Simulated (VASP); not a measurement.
Al12H35Br (a cell with a defect): electric field gradients with PBE

Crystal: Al12H35Br (a cell with a defect).

```
Al H Br
1.0
     0.00000    7.34038    5.74767
     5.37912    0.00000    5.74767
     5.37912    7.34038    0.00000
Al H Br
12 35 1
Direct
  0.10106 0.89894 0.81328
  0.60106 0.39894 0.31328
  0.89894 0.10106 0.18672
  0.39894 0.60106 0.68672
  0.43672 0.06328 0.14894
  0.93672 0.56328 0.64894
  0.00000 0.50000 0.00000
  0.50000 0.00000 0.50000
  0.06328 0.43672 0.35106
  0.56328 0.93672 0.85106
  0.25000 0.75000 0.25000
  0.75000 0.25000 0.75000
  0.04258 0.25577 0.04145
  0.54258 0.75577 0.54145
  0.26986 0.73014 0.86805
  0.48762 0.01238 0.31328
  0.98762 0.51238 0.81328
  0.25577 0.04258 0.66020
  0.75577 0.54258 0.16020
  0.06328 0.93672 0.23762
  0.56328 0.43672 0.73762
  0.38195 0.11805 0.98014
  0.88195 0.61805 0.48014
  0.29145 0.91020 0.29258
  0.79145 0.41020 0.79258
  0.11805 0.38195 0.51986
  0.61805 0.88195 0.01986
  0.01238 0.48762 0.18672
  0.51238 0.98762 0.68672
  0.00000 0.00000 0.00000
  0.50000 0.50000 0.50000
  0.23014 0.76986 0.63195
  0.73014 0.26986 0.13195
  0.93672 0.06328 0.76238
  0.43672 0.56328 0.26238
  0.91020 0.29145 0.50577
  0.41020 0.79145 0.00577
  0.58980 0.20855 0.99423
  0.08980 0.70855 0.49423
  0.45742 0.24423 0.45855
  0.95742 0.74423 0.95855
  0.20855 0.58980 0.20742
  0.70855 0.08980 0.70742
  0.24423 0.45742 0.83980
  0.74423 0.95742 0.33980
  0.25000 0.25000 0.25000
  0.75000 0.75000 0.75000
  0.76986 0.23014 0.36805
```

* Program: VASP 6.6.1
* Task: electric field gradients
* Functional: PBE
* Potentials or basis: VASP PAW PBE potentials, release 64 (Al, H, Br)
* Cutoff: 520 eV
* k mesh: 3 × 3 × 3
* Occupations: fermi-dirac, width 0.01 eV
* Spin: no spin polarisation
* Dipole correction: no
* Further INCAR settings: LREAL = Auto; ALGO = Fast; EDIFF = 1e-08; NBANDS = 69

```json
{
 "Pressure": "13.1 GPa",
 "Largest force": "32.885 eV/Å",
 "Band gap on the k mesh": "3.50 eV, indirect (least direct gap 3.57 eV)"
}
```

Forces on the atoms (eV/Å):
```
Al   -0.074  -0.043   0.000
Al    6.880 -19.512   0.000
Al  -23.419  -5.707   0.000
Al    0.099  -0.170   0.000
Al   -0.037   0.130   0.023
Al   -0.037   0.130  -0.023
Al   -0.176  -0.313   0.305
Al   -0.176  -0.313  -0.305
Al    0.105   0.160   0.128
Al    0.105   0.160  -0.128
Al   -0.003  -0.030   0.000
Al    0.173   0.280   0.000
H    -0.460  -0.219   0.512
H    -0.048   0.047  -0.004
H     0.076   0.153   0.000
H    -0.061  -0.080  -0.068
H    -0.061  -0.080   0.068
H     0.054  -0.025  -0.002
H     0.066  -0.451   0.416
H    -0.264   0.082   0.000
H    -0.066   0.008   0.000
H     0.076  -0.152   0.001
H     0.076  -0.152  -0.001
H     0.056   0.014  -0.044
H     0.052   0.014  -0.024
H    -0.093   0.103  -0.004
H    -0.093   0.103   0.004
H     0.014  -0.034  -0.052
H     0.014  -0.034   0.052
H     0.073   0.028   0.000
H     0.498  -0.289   0.000
H    -0.055  -0.121   0.000
H    -0.522  -1.079   0.000
H    -0.024  -0.017   0.000
H    -0.038   0.016   0.000
H     0.072   0.176   0.076
H    -0.070  -0.047  -0.010
H     0.052   0.014   0.024
H     0.056   0.014   0.044
H     0.066  -0.451  -0.416
H     0.054  -0.025   0.002
H    -0.070  -0.047   0.010
H     0.072   0.176  -0.076
H    -0.048   0.047   0.004
H    -0.460  -0.219  -0.512
H     0.024  -0.037  -0.018
H     0.024  -0.037   0.018
Br   17.515  27.833   0.000
```

Stress tensor (GPa, compression positive):
```
19.07 -0.21  0.00
-0.21 16.29  0.00
 0.00  0.00  3.83
```

Levels at points of the mesh, in eV from the valence-band top:
```tsv
k point	band 35	band 36	band 37	band 38	band 39	band 40	band 41	band 42	band 43	band 44
(0.00, 0.00, 0.00)	-0.86	-0.74	-0.39	-0.20	-0.07	3.71	3.83	3.94	4.11	4.48
```

Electric field gradients, principal values (V/Å²):
```tsv
atom	Vxx	Vyy	Vzz
1 Al	2.355	5.724	-8.080
2 Al	36.065	44.765	-80.830
3 Al	46.080	49.979	-96.059
4 Al	3.259	5.930	-9.189
5 Al	1.713	6.448	-8.161
6 Al	1.713	6.448	-8.161
7 Al	-4.557	-6.590	11.147
8 Al	-4.557	-6.590	11.147
9 Al	2.085	6.452	-8.537
10 Al	2.085	6.452	-8.537
11 Al	-4.334	-5.369	9.704
12 Al	-4.420	-5.291	9.711
13 H	-4.329	-7.498	11.827
14 H	-4.684	-7.469	12.153
15 H	0.562	5.763	-6.325
16 H	-7.311	-7.681	14.991
17 H	-7.311	-7.681	14.991
18 H	-4.704	-7.458	12.162
19 H	-4.341	-7.512	11.853
20 H	-7.340	-7.783	15.124
21 H	-7.299	-7.665	14.964
22 H	0.541	5.783	-6.323
23 H	0.541	5.783	-6.323
24 H	-4.692	-7.467	12.158
25 H	-4.754	-7.456	12.210
26 H	0.521	5.799	-6.320
27 H	0.521	5.799	-6.320
28 H	-7.421	-7.467	14.888
29 H	-7.422	-7.466	14.888
30 H	-8.760	-8.843	17.603
31 H	-8.521	-8.976	17.497
32 H	0.551	5.787	-6.338
33 H	1.766	4.979	-6.745
34 H	-7.349	-7.639	14.988
35 H	-7.395	-7.620	15.015
36 H	-4.412	-7.502	11.914
37 H	-4.691	-7.497	12.187
38 H	-4.755	-7.456	12.211
39 H	-4.693	-7.466	12.159
40 H	-4.341	-7.512	11.853
41 H	-4.703	-7.458	12.161
42 H	-4.690	-7.497	12.186
43 H	-4.411	-7.502	11.914
44 H	-4.685	-7.469	12.153
45 H	-4.329	-7.498	11.827
46 H	-8.740	-8.810	17.550
47 H	-8.740	-8.810	17.550
48 Br	-6.029	-88.587	94.616
```

Wall time 12 min on 1 thread of AMD EPYC 9R45 (Zen 5) (shared host), peak memory 0.69 GiB.

Expect the measured gap to be larger: semilocal functionals such as PBE lack the derivative discontinuity.
